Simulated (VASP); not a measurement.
Here is a VASP 6.6.1 calculation.

INCAR

```
PREC     = Accurate       # precision mode
ENCUT    = 520            # plane-wave cutoff, eV
EDIFF    = 1E-7           # SCF threshold, eV
ISMEAR   = -1             # smearing method
SIGMA    = 0.1            # smearing width, eV
LREAL    = False          # projectors in reciprocal space
LASPH    = True           # aspherical terms in the spheres
NELM     = 60             # most SCF steps
ALGO     = Normal         # electronic algorithm
ISIF     = 2              # what is computed and relaxed
LWAVE    = False          # write WAVECAR
LCHARG   = True           # write CHGCAR
GGA      = PS             # functional
LELF     = True           # ELF
LVHAR    = True         
NBANDS   = 18             # bands
```

KPOINTS

```
Automatic mesh
0
Gamma
  7 7 7
```

The input POSCAR:

```
ScPd
1.0
    3.2706639444      0.0000000000      0.0000000000
    0.0000000000      3.2706639444      0.0000000000
    0.0000000000      0.0000000000      3.2706639444
Sc Pd
1 1
Direct
    0.5000000000      0.5000000000      0.5000000000
    0.0000000000      0.0000000000      0.0000000000
```

Potentials or basis: VASP PAW PBE potentials, release 64 (Sc_sv, Pd).

Launch:

```console
$ cat potpaw_PBE.64/Sc_sv/POTCAR potpaw_PBE.64/Pd/POTCAR > POTCAR
$ mpirun -np 1 vasp_std > vasp.out
```

**Question.** What does it give for the pressure?

**Answer.** 0.1 GPa.

Caveat: the PAW data sets were made with another functional, which shifts forces and pressure a little.

Time and hardware: the PBEsol single point behind this (2 atoms in its input) took 9.2 s of wall time on one MPI rank of Intel Xeon Platinum 8259CL (Skylake/Cascade Lake). The host was shared, so the time is rough.
